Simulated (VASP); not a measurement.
# RuRh (Cm) in VASP: further runs

Runs on RuRh. Level: PBEsol. Tasks: single point.

Program: VASP 6.6.1. These are calculated values, not measurements. Logs are shortened: lines on timing, memory, paths and dates and some standing lists are left out, and cuts for length are marked.

## (1) The cell of the first run

The structure is monoclinic, space group Cm (No. 8). Conventional cell: a = 4.693 Å, b = 2.709 Å, c = 4.298 Å, α = 90.00°, β = 90.00°, γ = 90.00°. Ru (site symmetry m) has 3 Rh at 2.02 to 2.42 Å and 6 Ru at 2.71 Å within 2.8 Å. Within 2.8 Å of Rh (site symmetry m) lie 3 Ru at 2.02 to 2.42 Å and 6 Rh at 2.71 Å.

## (2) Single point, PBEsol (shortest bond scaled by 0.76)

INCAR reads:

```
PREC = Accurate
ENCUT = 520
EDIFF = 1E-6
ISMEAR = -1
SIGMA = 0.05
LREAL = F
LASPH = T
NELM = 100
ALGO = Normal
ISIF = 2
LWAVE = F
LCHARG = F
GGA = PS
NBANDS = 22
```

KPOINTS reads:

```
Automatic mesh
0
Gamma
  13 13 7
```

POSCAR reads:

```
RuRh
1.0
    2.7094150211      0.0000000000      0.0000000000
   -1.3547075106      2.3464222377      0.0000000000
    0.0000000000      0.0000000000      4.2983681000
Ru Rh
1 1
Direct
   -0.0400000000     -0.0800000000      0.4400000000
    0.7066666667      0.4133333333      0.0600000000
```

Potentials or basis: VASP PAW PBE potentials, release 64 (Ru_pv, Rh_pv).

Launch:

```
$ cat potpaw_PBE.64/Ru_pv/POTCAR potpaw_PBE.64/Rh_pv/POTCAR > POTCAR
$ mpirun -np 1 vasp_std > vasp.out
```

OUTCAR:

```text
PREC = Accurate
   ENCUT = 520
   EDIFF = 1E-6
   ISMEAR = -1
   LREAL = F
   LASPH = T
   NELM = 100
   ISIF = 2
   GGA = PS

 ion  position               nearest neighbor table
   1  0.960  0.920  0.440-   2 2.02   2 2.42   2 2.42   2 2.92   2 3.21   2 3.21
   2  0.707  0.413  0.060-   1 2.02   1 2.42   1 2.42   1 2.92   1 3.21   1 3.21

  LATTYP: Found a hexagonal cell.
 ALAT       =     2.7094150211
 C/A-ratio  =     1.5864561415

  Lattice vectors:

 A1 = (   2.7094150211,   0.0000000000,   0.0000000000)
 A2 = (  -1.3547075106,   2.3464222377,   0.0000000000)
 A3 = (   0.0000000000,   0.0000000000,   4.2983681000)

Analysis of symmetry for initial positions (statically):
=====================================================================
 Subroutine PRICEL returns:
 Original cell was already a primitive cell.

 Routine SETGRP: Setting up the symmetry group for a
 hexagonal supercell.

 Subroutine GETGRP returns: Found  2 space group operations
 (whereof  2 operations were pure point group operations)
 out of a pool of 24 trial point group operations.

The static configuration has the point symmetry C_1h.

Analysis of symmetry for dynamics (positions and initial velocities):
=====================================================================
 Subroutine PRICEL returns:
 Original cell was already a primitive cell.

 Routine SETGRP: Setting up the symmetry group for a
 hexagonal supercell.

 Subroutine GETGRP returns: Found  2 space group operations
 (whereof  2 operations were pure point group operations)
 out of a pool of 24 trial point group operations.

The dynamic configuration has the point symmetry C_1h.

 Subroutine INISYM returns: Found  2 space group operations
 (whereof  2 operations are pure point group operations),
 and found     1 'primitive' translations

----------------------------------------------------------------------------------------

                                     Primitive cell

  volume of cell :      27.3266

  direct lattice vectors                    reciprocal lattice vectors
     2.709415021  0.000000000  0.000000000     0.369083360  0.213090377  0.000000000
    -1.354707511  2.346422238  0.000000000     0.000000000  0.426180755  0.000000000
     0.000000000  0.000000000  4.298368100     0.000000000  0.000000000  0.232646432

  length of vectors
     2.709415021  2.709415021  4.298368100     0.426180755  0.426180755  0.232646432

  position of ions in fractional coordinates (direct lattice)
     0.960000000  0.920000000  0.440000000
     0.706666667  0.413333333  0.060000000

  ion indices of the primitive-cell ions
   primitive index   ion index
                 1           1
                 2           2

----------------------------------------------------------------------------------------

 KPOINTS: Automatic mesh

Automatic generation of k-mesh.
 Grid dimensions read from file:
 generate k-points for:   13   13    7

 Generating k-lattice:

  Cartesian coordinates                     Fractional coordinates (reciprocal lattice)
     0.028391028  0.016391567  0.000000000     0.076923077 -0.000000000  0.000000000
     0.000000000  0.032783135  0.000000000     0.000000000  0.076923077  0.000000000
     0.000000000  0.000000000  0.033235205     0.000000000  0.000000000  0.142857143

  Length of vectors
     0.032783135  0.032783135  0.033235205

  Shift w.r.t. Gamma in fractional coordinates (k-lattice)
     0.000000000  0.000000000  0.000000000

 Subroutine IBZKPT returns following result:
 ===========================================

 Found    322 irreducible k-points:

 Following reciprocal coordinates:
            Coordinates               Weight
  0.000000  0.000000  0.000000      1.000000
  0.076923  0.000000  0.000000      4.000000
  0.000000  0.076923  0.000000      2.000000
  0.153846  0.000000  0.000000      4.000000
  0.000000  0.153846  0.000000      2.000000
  0.230769 -0.000000  0.000000      4.000000
[... 16 lines left out ...]
 -0.076923  0.384615  0.000000      4.000000
 -0.384615  0.307692  0.000000      4.000000
 [... further k-points ...]
   k-points           NKPTS =    322   k-points in BZ     NKDIM =    322   number of bands    NBANDS=     22
   number of dos      NEDOS =    301   number of ions     NIONS =      2
   total plane-waves  NPLWV =  12800
   dimension x,y,z NGX =    20 NGY =   20 NGZ =   32
   dimension x,y,z NGXF=    40 NGYF=   40 NGZF=   64
   ions per type =               1   1
   NGX,Y,Z   is equivalent  to a cutoff of  12.27, 12.27, 12.38 a.u.
   NGXF,Y,Z  is equivalent  to a cutoff of  24.54, 24.54, 24.75 a.u.
 SYSTEM =  unknown system
   PREC   = accura    normal or accurate (medium, high low for compatibility)
   ISTART =      0    job   : 0-new  1-cont  2-samecut
   ICHARG =      2    charge: 1-file 2-atom 10-const
   ISPIN  =      1    spin polarized calculation?
   LNONCOLLINEAR =      F non collinear calculations
   LSORBIT =      F    spin-orbit coupling
   LASPH  =      T    aspherical Exc in radial PAW
   ENCUT  =  520.0 eV  38.22 Ry    6.18 a.u.   5.04  5.04  7.99*2*pi/ulx,y,z
   NELM   =    100;   NELMIN=  2; NELMDL= -5     # of ELM steps
   EDIFF  = 0.1E-05   stopping-criterion for ELM
   LREAL  =      F    real-space projection
   EDIFFG = 0.1E-04   stopping-criterion for IOM
   NSW    =      0    number of steps for IOM
   IBRION =     -1    ionic relax: 0-MD 1-quasi-New 2-CG
   NFREE  =      0    steps in history (QN), initial steepest desc. (CG)
   ISIF   =      2    stress and relaxation
   ISYM   =      2    0-nonsym 1-usesym 2-fastsym
   POTIM  = 0.5000    time-step for ionic-motion
   TEBEG  =    0.0;   TEEND  =   0.0 temperature during run
   PSTRESS=    0.0 pullay stress
   NELECT =      29.0000    total number of electrons
   NUPDOWN=      -1.0000    fix difference up-down
   EMIN   =  10.00;   EMAX   =-10.00  energy-range for DOS
   EFERMI =   0.00;   METHOD = LEGACY
   ISMEAR =    -1;   SIGMA  =   0.05  broadening in eV -4-tet -1-fermi 0-gaus
   EFERMI_NEDOS =   21; number of points for ismear=-14 and -15
   IALGO  =     38    algorithm
   IMIX   =      4    mixing-type and parameters
     AMIX     =   0.40;   BMIX     =  1.00
     AMIX_MAG =   1.60;   BMIX_MAG =  1.00
  volume/ion in A,a.u.               =      13.66        92.20
  Fermi-wavevector in a.u.,A,eV,Ry     =   1.669856  3.155571 37.938752  2.788420
  Thomas-Fermi vector in A             =   2.755456
   LORBIT       =      0    0 simple, 1 ext, 2 COOP (PROOUT), +10 PAW based schemes
   GGA     = PS    functional components
   LHFCALC =     F    Hartree Fock is set to
   AEXX    =    0.0000 exact exchange contribution
   IVDW    =     0    specifies the selected vdW correction
   LEPSILON=     F    determine dielectric tensor
   LRPA    =     F    only Hartree local field effects (RPA)
 non-spin polarized calculation
  energy-cutoff  :      520.00
  volume of cell :       27.33
 maximum number of plane-waves:       752
   NGX = 11   NGY = 11   NGZ = 15

 number of electron      29.0000006 magnetization

 Free energy of the ion-electron system (eV)
  ---------------------------------------------------
  ext. energy  EPLUGINS =         0.00000000
  ---------------------------------------------------
  free energy    TOTEN  =       -15.28554888 eV

  energy without entropy =      -15.26223184  energy(sigma->0) =      -15.27389036

 E-fermi :  12.6280     XC(G=0): -14.0571

 val. band max:       12.6246597799   @ k =   0.3846   0.1538   0.0000
 cond. band min:      12.6285297835   @ k =  -0.1538   0.4615   0.4286
 fundamental gap:      0.0038700036
 Fermi energy:        12.6280446933

 k-point     1 :       0.0000    0.0000    0.0000
  band No.  band energies     occupation
      1     -35.4996      2.00000
      2     -34.3412      2.00000
      3     -34.2768      2.00000
      4     -30.6806      2.00000
      5     -30.3102      2.00000
      6     -30.2771      2.00000
[... 14 lines left out ...]
     21      27.1076      0.00000
     22      29.8818      0.00000

 k-point     2 :       0.0769    0.0000    0.0000
  band No.  band energies     occupation
      1     -35.4978      2.00000
      2     -34.3563      2.00000
      3     -34.3015      2.00000
      4     -30.6795      2.00000
      5     -30.3320      2.00000
      6     -30.3037      2.00000
[... 14 lines left out ...]
     21      27.4885      0.00000
     22      30.0204      0.00000

 k-point     3 :       0.0000    0.0769    0.0000
  band No.  band energies     occupation
      1     -35.5013      2.00000
      2     -34.3715      2.00000
      3     -34.2860      2.00000
      4     -30.6828      2.00000
      5     -30.3445      2.00000
      6     -30.2859      2.00000
[... 14 lines left out ...]
     21      27.2961      0.00000
     22      30.2347      0.00000

 k-point     4 :       0.1538    0.0000    0.0000
  band No.  band energies     occupation
      1     -35.4938      2.00000
      2     -34.4258      2.00000
      3     -34.3407      2.00000
      4     -30.6782      2.00000
      5     -30.4312      2.00000
      6     -30.3354      2.00000
[... 14 lines left out ...]
     21      28.3970      0.00000
     22      29.6547      0.00000

 k-point     5 :       0.0000    0.1538    0.0000
  band No.  band energies     occupation
      1     -35.5085      2.00000
      2     -34.4518      2.00000
      3     -34.3115      2.00000
      4     -30.6934      2.00000
      5     -30.4341      2.00000
      6     -30.3103      2.00000
[... 14 lines left out ...]
     21      27.2440      0.00000
     22      30.8107      0.00000

 k-point     6 :       0.2308   -0.0000    0.0000
  band No.  band energies     occupation
      1     -35.4907      2.00000
      2     -34.5451      2.00000
      3     -34.3704      2.00000
      4     -30.6873      2.00000
      5     -30.5674      2.00000
      6     -30.3704      2.00000
[... 14 lines left out ...]
     21      27.0246      0.00000
     22      29.6515      0.00000

 k-point     7 :       0.0000    0.2308    0.0000
  band No.  band energies     occupation
      1     -35.5259      2.00000
      2     -34.5557      2.00000
      3     -34.3472      2.00000
      4     -30.7283      2.00000
      5     -30.5390      2.00000
      6     -30.3446      2.00000
[... 324 lines left out ...]
      6     -30.3819      2.00000
[... 14 lines left out ...]
     21      24.7466      0.00000
     22      27.9439      0.00000

 k-point    21 :      -0.3077    0.2308    0.0000
  band No.  band energies     occupation
      1     -35.4815      2.00000
      2     -34.6097      2.00000
      3     -34.4059      2.00000
      4     -30.7116      2.00000
      5     -30.6284      2.00000
      6     -30.4052      2.00000
[... 14 lines left out ...]
     21      25.7373      0.00000
     22      28.4406      0.00000

 k-point    22 :       0.3077    0.0769    0.0000
  band No.  band energies     occupation
      1     -35.5059      2.00000
      2     -34.7217      2.00000
      3     -34.4196      2.00000
      4     -30.8209      2.00000
      5     -30.6513      2.00000
      6     -30.4378      2.00000
[... 14 lines left out ...]
     21      23.2370      0.00000
     22      26.8669      0.00000

 k-point    23 :      -0.0769    0.3846    0.0000
  band No.  band energies     occupation
      1     -35.5692      2.00000
      2     -34.6907      2.00000
      3     -34.4187      2.00000
      4     -30.8475      2.00000
      5     -30.6254      2.00000
      6     -30.4195      2.00000
[... 14 lines left out ...]
     21      22.8337      0.00000
     22      26.3650      0.00000

 k-point    24 :      -0.3846    0.3077    0.0000
  band No.  band energies     occupation
      1     -35.4845      2.00000
      2     -34.7239      2.00000
      3     -34.4290      2.00000
      4     -30.8270      2.00000
      5     -30.6477      2.00000
      6     -30.4406      2.00000
[... 14 lines left out ...]
     21      23.4731      0.00000
     22      27.1057      0.00000

 [... further k-points ...]

------------------------ aborting loop because EDIFF is reached ----------------------------------------

  FORCE on cell =-STRESS in cart. coord.  units (eV):
  Direction    XX          YY          ZZ          XY          YZ          ZX
  --------------------------------------------------------------------------------------
  -------------------------------------------------------------------------------------
  Total        1.9594493     12.5738063     16.0725781     -0.0000000      8.1277397     -0.0000000
  in kB      114.8839359    737.2114011    942.3469379     -0.0000000    476.5352885     -0.0000000
  external PRESSURE =     598.1474250 kB  Pullay stress =       0.0000000 kB

 VOLUME and BASIS-vectors are now :
 -----------------------------------------------------------------------------
  energy-cutoff  :      520.00
  volume of cell :       27.33
      direct lattice vectors                 reciprocal lattice vectors
     2.709415021  0.000000000  0.000000000     0.369083360  0.213090377  0.000000000
    -1.354707511  2.346422238  0.000000000     0.000000000  0.426180755  0.000000000
     0.000000000  0.000000000  4.298368100     0.000000000  0.000000000  0.232646432

 POSITION                                       TOTAL-FORCE (eV/Angst)
 -----------------------------------------------------------------------------------
      1.35471      2.15871      1.89128        -0.000000      5.094849     12.171344
      1.35471      0.96985      0.25790         0.000000     -5.094849    -12.171344
 -----------------------------------------------------------------------------------
    total drift:                                0.000000     -0.000140     -0.000398

  FREE ENERGIE OF THE ION-ELECTRON SYSTEM (eV)
  ---------------------------------------------------
  free  energy   TOTEN  =       -15.2855488800 eV

  energy  without entropy=      -15.2622318404  energy(sigma->0) =      -15.27389036
```

It took 2.8 min on 1 thread of Intel Xeon 8259CL, shared host; peak memory 0.29 GiB.

What came out:

```yaml
Free_energy: -15.2855 eV
Pressure: 59.8 GPa
Largest_force: 13.195 eV/Å
Band_gap_on_the_k_mesh: zero (an odd number of electrons rules out a gap without spin polarisation)
```

Forces in eV/Å, atoms in the order of the input:
```
Ru    0.000   5.095  12.171
Rh    0.000  -5.095 -12.171
```

Caveat: the cell differs from its parent crystal (shortest bond scaled by 0.76); the stress differs along the axes, from 11 to 94 GPa; the PAW data sets were made with another functional, which shifts forces and pressure a little.

## (3) Single point, PBEsol (shortest bond scaled by 0.76)

INCAR reads:

```
SYSTEM = RuRh
PREC = Accurate ; ENCUT = 520
EDIFF = 1E-7 ; ISMEAR = -1
SIGMA = 0.05 ; LREAL = .FALSE.
LASPH = .TRUE. ; NELM = 100
ALGO = Normal ; ISIF = 2
LWAVE = .FALSE. ; LCHARG = .FALSE.
GGA = PS ; NBANDS = 22
```

KPOINTS reads:

```
regular mesh
0
G
  13 13 7
  0 0 0
```

POSCAR is that of step 2.

Potentials or basis: VASP PAW PBE potentials, release 64 (Ru_pv, Rh_pv).

Launch:

```
$ cat potpaw_PBE.64/Ru_pv/POTCAR potpaw_PBE.64/Rh_pv/POTCAR > POTCAR
$ mpirun -np 1 vasp_std > vasp.out
```

Wall time 2.9 min (1 thread of Intel Xeon 8259CL, shared host); peak memory 0.29 GiB.

The run converged. Its results:

| Property | Result |
| --- | --- |
| Free energy | -15.2855 eV |
| Pressure | 59.8 GPa |
| Largest force | 13.195 eV/Å |
| Band gap on the k mesh | zero (an odd number of electrons rules out a gap without spin polarisation) |

Forces in eV/Å, atoms in the order of the input:
```
Ru    0.000   5.095  12.171
Rh    0.000  -5.095 -12.171
```

Stress tensor (GPa, compression positive):
```
11.46  0.00  0.00
 0.00 73.70 47.65
 0.00 47.65 94.21
```

Levels at points of the mesh, in eV from the Fermi level:
```tsv
k point	band 12	band 13	band 14	band 15	band 16	band 17
(0.00, 0.00, 0.00)	-3.84	-2.43	-1.47	-0.23	0.35	1.87
```

Caveat: the cell differs from its parent crystal (shortest bond scaled by 0.76); the stress differs along the axes, from 11 to 94 GPa; the PAW data sets were made with another functional, which shifts forces and pressure a little.
